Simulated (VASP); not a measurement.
# SnAs (Fm-3m) in VASP: settings compared

Aim: see how the results for SnAs move with the level of theory and the settings. Levels: PBEsol, LDA. Tasks: electric field gradients.

Everything below comes from runs of VASP 6.6.1. Logs are shortened: lines on timing, memory, paths and dates and some standing lists are left out, and cuts for length are marked.

### 1 The cell of the first run

It takes space group Fm-3m (No. 225, cubic). The conventional cell has a = 5.681 Å, b = 5.681 Å, c = 5.681 Å, α = 90.00°, β = 90.00°, γ = 90.00°. Sn (site symmetry m-3m) has 6 As at 2.84 Å within 3.7 Å. As (site symmetry m-3m) has 6 Sn at 2.84 Å within 3.7 Å.

### 2 Electric field gradients, PBEsol

INCAR reads:

```
PREC = Accurate
ENCUT = 400
EDIFF = 1E-8
ISMEAR = -1
SIGMA = 0.05
LREAL = False
LASPH = True
NELM = 120
ALGO = Normal
ISIF = 2
LWAVE = False
LCHARG = False
GGA = PS
LEFG = True
NBANDS = 90
GGA_COMPAT = False
```

KPOINTS reads:

```
regular mesh
0
Gamma
  5 5 5
```

POSCAR reads:

```
SnAs
1.0
    0.0000000000      5.6810000000      5.6810000000
    5.6810000000      0.0000000000      5.6810000000
    5.6810000000      5.6810000000      0.0000000000
Sn As
8 8
Direct
    0.0000000000      0.0000000000      0.0000000000
    0.0000000000      0.0000000000      0.5000000000
    0.0000000000      0.5000000000      0.0000000000
    0.0000000000      0.5000000000      0.5000000000
    0.5000000000      0.0000000000      0.0000000000
    0.5000000000      0.0000000000      0.5000000000
    0.5000000000      0.5000000000      0.0000000000
    0.5000000000      0.5000000000      0.5000000000
    0.2500000000      0.2500000000      0.2500000000
    0.2500000000      0.2500000000      0.7500000000
    0.2500000000      0.7500000000      0.2500000000
    0.2500000000      0.7500000000      0.7500000000
    0.7500000000      0.2500000000      0.2500000000
    0.7500000000      0.2500000000      0.7500000000
    0.7500000000      0.7500000000      0.2500000000
    0.7500000000      0.7500000000      0.7500000000
```

Potentials or basis: VASP PAW PBE potentials, release 64 (Sn_d, As).

On the command line:

```sh
cat potpaw_PBE.64/Sn_d/POTCAR potpaw_PBE.64/As/POTCAR > POTCAR
mpirun -np 1 vasp_std > vasp.out
```

OUTCAR:

```text
PREC = Accurate
   ENCUT = 400
   EDIFF = 1E-8
   ISMEAR = -1
   LREAL = False
   LASPH = True
   NELM = 120
   ISIF = 2
   GGA = PS

 ion  position               nearest neighbor table
   1  0.000  0.000  0.000-  10 2.84  11 2.84  12 2.84  13 2.84  14 2.84  15 2.84
   2  0.000  0.000  0.500-   9 2.84  11 2.84  12 2.84  13 2.84  14 2.84  16 2.84
   3  0.000  0.500  0.000-   9 2.84  10 2.84  12 2.84  13 2.84  15 2.84  16 2.84
   4  0.000  0.500  0.500-   9 2.84  10 2.84  11 2.84  14 2.84  15 2.84  16 2.84
   5  0.500  0.000  0.000-   9 2.84  10 2.84  11 2.84  14 2.84  15 2.84  16 2.84
   6  0.500  0.000  0.500-   9 2.84  10 2.84  12 2.84  13 2.84  15 2.84  16 2.84
[... 8 lines left out ...]
  15  0.750  0.750  0.250-   1 2.84   3 2.84   4 2.84   5 2.84   6 2.84   8 2.84
  16  0.750  0.750  0.750-   2 2.84   3 2.84   4 2.84   5 2.84   6 2.84   7 2.84
[... 6 lines left out ...]
 A1 = (   0.0000000000,   5.6810000000,   5.6810000000)
 A2 = (   5.6810000000,   0.0000000000,   5.6810000000)
 A3 = (   5.6810000000,   5.6810000000,   0.0000000000)

Analysis of symmetry for initial positions (statically):
=====================================================================
 Subroutine PRICEL returns following result:

  LATTYP: Found a face centered cubic cell.
 ALAT       =     5.6810000000

  Lattice vectors:

 A1 = (   0.0000000000,   2.8405000000,   2.8405000000)
 A2 = (   2.8405000000,   0.0000000000,   2.8405000000)
 A3 = (   2.8405000000,   2.8405000000,   0.0000000000)

   8 primitive cells build up your supercell.

 Routine SETGRP: Setting up the symmetry group for a
 face centered cubic supercell.

 Subroutine GETGRP returns: Found 48 space group operations
 (whereof 48 operations were pure point group operations)
 out of a pool of 48 trial point group operations.

The static configuration has the point symmetry O_h .

Analysis of symmetry for dynamics (positions and initial velocities):
=====================================================================
 Subroutine PRICEL returns following result:

  LATTYP: Found a face centered cubic cell.
 ALAT       =     5.6810000000

  Lattice vectors:

[... 1063 lines left out ...]

------------------------ aborting loop because EDIFF is reached ----------------------------------------

  FORCE on cell =-STRESS in cart. coord.  units (eV):
  Direction    XX          YY          ZZ          XY          YZ          ZX
  --------------------------------------------------------------------------------------
  -------------------------------------------------------------------------------------
  Total        3.2730529      3.2730529      3.2730529      0.0000000      0.0000000      0.0000000
  in kB       14.3007640     14.3007640     14.3007640      0.0000000      0.0000000      0.0000000
  external PRESSURE =      14.3007640 kB  Pullay stress =       0.0000000 kB

 VOLUME and BASIS-vectors are now :
 -----------------------------------------------------------------------------
  energy-cutoff  :      400.00
  volume of cell :      366.69
      direct lattice vectors                 reciprocal lattice vectors
     0.000000000  5.681000000  5.681000000    -0.088012674  0.088012674  0.088012674
     5.681000000  0.000000000  5.681000000     0.088012674 -0.088012674  0.088012674
     5.681000000  5.681000000  0.000000000     0.088012674  0.088012674 -0.088012674

 POSITION                                       TOTAL-FORCE (eV/Angst)
 -----------------------------------------------------------------------------------
      0.00000      0.00000      0.00000        -0.000000     -0.000000     -0.000000
      2.84050      2.84050      0.00000         0.000000      0.000000     -0.000000
      2.84050      0.00000      2.84050         0.000000      0.000000      0.000000
      5.68100      2.84050      2.84050        -0.000000     -0.000000     -0.000000
      0.00000      2.84050      2.84050         0.000000      0.000000     -0.000000
      2.84050      5.68100      2.84050         0.000000      0.000000      0.000000
[... 8 lines left out ...]
      5.68100      5.68100      8.52150         0.000000     -0.000000     -0.000000
      8.52150      8.52150      8.52150        -0.000000     -0.000000      0.000000
 -----------------------------------------------------------------------------------
    total drift:                               -0.000000      0.000000     -0.000000

  FREE ENERGIE OF THE ION-ELECTRON SYSTEM (eV)
  ---------------------------------------------------
  free  energy   TOTEN  =       -76.2557076312 eV

  energy  without entropy=      -76.1990371309  energy(sigma->0) =      -76.22737238

 Electric field gradients (V/A^2)
---------------------------------------------------------------------
 ion       V_xx      V_yy      V_zz      V_xy      V_xz      V_yz
---------------------------------------------------------------------
   1      -0.000    -0.000     0.000     0.003     0.003     0.003
   2      -0.000    -0.000     0.000     0.003     0.003     0.003
   3      -0.000    -0.000     0.000     0.003     0.003     0.003
   4      -0.000    -0.000     0.000     0.003     0.003     0.003
   5      -0.000    -0.000     0.000     0.003     0.003     0.003
   6      -0.000    -0.000     0.000     0.003     0.003     0.003
[... 8 lines left out ...]
  15      -0.000     0.000    -0.000    -0.000    -0.000    -0.000
  16      -0.000     0.000    -0.000    -0.000    -0.000    -0.000
---------------------------------------------------------------------

 Electric field gradients after diagonalization (V/A^2)
 (convention: |V_zz| > |V_xx| > |V_yy|)
----------------------------------------------------------------------
 ion       V_xx      V_yy      V_zz     asymmetry (V_yy - V_xx)/ V_zz
----------------------------------------------------------------------
   1      -0.003    -0.003     0.006       0.000
   2      -0.003    -0.003     0.006       0.000
   3      -0.003    -0.003     0.006       0.000
   4      -0.003    -0.003     0.006       0.000
   5      -0.003    -0.003     0.006       0.000
   6      -0.003    -0.003     0.006       0.000
[... 8 lines left out ...]
  15       0.000     0.000    -0.000       0.000
  16       0.000     0.000    -0.000       0.000
----------------------------------------------------------------------

           NMR quadrupolar parameters

 Cq : quadrupolar parameter    Cq=e*Q*V_zz/h
 eta: asymmetry parameters     (V_yy - V_xx)/ V_zz
 Q  : nuclear electric quadrupole moment in mb (millibarn)
----------------------------------------------------------------------
 ion       Cq(MHz)       eta       Q (mb)
----------------------------------------------------------------------
   1       0.000       0.000       1.000
   2       0.000       0.000       1.000
   3       0.000       0.000       1.000
   4       0.000       0.000       1.000
   5       0.000       0.000       1.000
   6       0.000       0.000       1.000
[... 8 lines left out ...]
  15      -0.000       0.000       1.000
  16      -0.000       0.000       1.000
----------------------------------------------------------------------
```

It took 8.9 min on 1 thread of AMD EPYC 7R13 (Zen 3), shared host; peak memory 0.42 GiB.

What came out:

```
Free energy                             : -76.2557 eV
Pressure                                : 1.4 GPa
Band gap on the k mesh                  : zero (bands 76 and 77 overlap by 1.58 eV)
Largest electric field gradient by atom : under 0.05 V/Å² on every atom
```

Caveat: the PAW data sets were made with another functional, which shifts forces and pressure a little; spin-orbit coupling is left out, which moves the levels of the heavy elements.

### 3 Electric field gradients, LDA

INCAR reads:

```
SYSTEM = SnAs
PREC = Accurate
ENCUT = 400
EDIFF = 1E-8
ISMEAR = -1
SIGMA = 0.05
LREAL = .False.
LASPH = .True.
NELM = 120
ALGO = Normal
ISIF = 2
LWAVE = .False.
LCHARG = .False.
LEFG = .True.
NBANDS = 90
GGA_COMPAT = .False.
```

KPOINTS reads:

```
regular mesh
0
Gamma
  5 5 5
  0 0 0
```

POSCAR is that of step 2.

Potentials or basis: VASP PAW LDA potentials, release 64 (Sn_d, As).

On the command line:

```sh
cat potpaw_LDA.64/Sn_d/POTCAR potpaw_LDA.64/As/POTCAR > POTCAR
mpirun -np 1 vasp_std > vasp.out
```

OUTCAR:

```text
SYSTEM = SnAs
   PREC = Accurate
   ENCUT = 400
   EDIFF = 1E-8
   ISMEAR = -1
   LREAL = .False.
   LASPH = .True.
   NELM = 120
   ISIF = 2

 ion  position               nearest neighbor table
   1  0.000  0.000  0.000-  10 2.84  11 2.84  12 2.84  13 2.84  14 2.84  15 2.84
   2  0.000  0.000  0.500-   9 2.84  11 2.84  12 2.84  13 2.84  14 2.84  16 2.84
   3  0.000  0.500  0.000-   9 2.84  10 2.84  12 2.84  13 2.84  15 2.84  16 2.84
   4  0.000  0.500  0.500-   9 2.84  10 2.84  11 2.84  14 2.84  15 2.84  16 2.84
   5  0.500  0.000  0.000-   9 2.84  10 2.84  11 2.84  14 2.84  15 2.84  16 2.84
   6  0.500  0.000  0.500-   9 2.84  10 2.84  12 2.84  13 2.84  15 2.84  16 2.84
[... 8 lines left out ...]
  15  0.750  0.750  0.250-   1 2.84   3 2.84   4 2.84   5 2.84   6 2.84   8 2.84
  16  0.750  0.750  0.750-   2 2.84   3 2.84   4 2.84   5 2.84   6 2.84   7 2.84
[... 6 lines left out ...]
 A1 = (   0.0000000000,   5.6810000000,   5.6810000000)
 A2 = (   5.6810000000,   0.0000000000,   5.6810000000)
[... 1168 lines left out ...]
 (convention: |V_zz| > |V_xx| > |V_yy|)
----------------------------------------------------------------------
 ion       V_xx      V_yy      V_zz     asymmetry (V_yy - V_xx)/ V_zz
----------------------------------------------------------------------
   1      -0.003    -0.003     0.006       0.000
   2      -0.003    -0.003     0.006       0.000
   3      -0.003    -0.003     0.006       0.000
   4      -0.003    -0.003     0.006       0.000
   5      -0.003    -0.003     0.006       0.000
   6      -0.003    -0.003     0.006       0.000
[... 8 lines left out ...]
  15       0.000     0.000    -0.000       0.000
  16       0.000     0.000    -0.000       0.000
----------------------------------------------------------------------

           NMR quadrupolar parameters

 Cq : quadrupolar parameter    Cq=e*Q*V_zz/h
 eta: asymmetry parameters     (V_yy - V_xx)/ V_zz
 Q  : nuclear electric quadrupole moment in mb (millibarn)
----------------------------------------------------------------------
 ion       Cq(MHz)       eta       Q (mb)
----------------------------------------------------------------------
   1       0.000       0.000       1.000
   2       0.000       0.000       1.000
   3       0.000       0.000       1.000
   4       0.000       0.000       1.000
   5       0.000       0.000       1.000
   6       0.000       0.000       1.000
[... 8 lines left out ...]
  15      -0.000       0.000       1.000
  16      -0.000       0.000       1.000
----------------------------------------------------------------------
```

OSZICAR:

```text
N       E                     dE             d eps       ncg     rms          rms(c)
DAV:   1     0.170895671910E+04    0.17090E+04   -0.57747E+04  1888   0.195E+03
DAV:   2     0.253692801601E+03   -0.14553E+04   -0.14262E+04  1800   0.597E+02
DAV:   3    -0.538045968020E+02   -0.30750E+03   -0.29620E+03  2004   0.217E+02
DAV:   4    -0.804261704285E+02   -0.26622E+02   -0.26019E+02  2120   0.641E+01
DAV:   5    -0.814354496347E+02   -0.10093E+01   -0.99977E+00  2118   0.125E+01    0.836E+00
DAV:   6    -0.805552651626E+02    0.88018E+00   -0.19325E+00  2320   0.605E+00    0.474E+00
DAV:   7    -0.804674282412E+02    0.87837E-01   -0.73797E-01  2366   0.256E+00    0.130E+00
DAV:   8    -0.804531799834E+02    0.14248E-01   -0.14031E-01  2272   0.178E+00    0.281E-01
DAV:   9    -0.804502932698E+02    0.28867E-02   -0.19026E-02  2230   0.734E-01    0.981E-02
DAV:  10    -0.804503627364E+02   -0.69467E-04   -0.12182E-03  2320   0.125E-01    0.407E-02
DAV:  11    -0.804503570336E+02    0.57028E-05   -0.31724E-04  2424   0.736E-02    0.158E-02
DAV:  12    -0.804503528271E+02    0.42065E-05   -0.39931E-05  2224   0.206E-02    0.622E-03
DAV:  13    -0.804503530263E+02   -0.19926E-06   -0.30488E-06  2184   0.856E-03    0.270E-03
DAV:  14    -0.804503528423E+02    0.18409E-06   -0.51537E-07  2390   0.461E-03    0.561E-04
DAV:  15    -0.804503528349E+02    0.73160E-08   -0.90518E-08  1672   0.862E-04
   1 F= -.80450353E+02 E0= -.80422245E+02  d E =-.562153E-01
```

Wall time 4.6 min (1 thread of AMD EPYC 7R13 (Zen 3), shared host); peak memory 0.36 GiB.

Results:

* Free energy: -80.4504 eV
* Pressure: -0.3 GPa
* Band gap on the k mesh: zero (bands 76 and 77 overlap by 1.56 eV)
* Largest electric field gradient by atom: under 0.05 V/Å² on every atom

Levels at points of the mesh, in eV from the Fermi level:
```tsv
k point	band 72	band 73	band 74	band 75	band 76	band 77	band 78	band 79
(0.00, 0.00, 0.00)	-0.71	-0.71	-0.71	-0.71	-0.71	0.75	0.75	0.75
```

Caveat: spin-orbit coupling is left out, which moves the levels of the heavy elements.
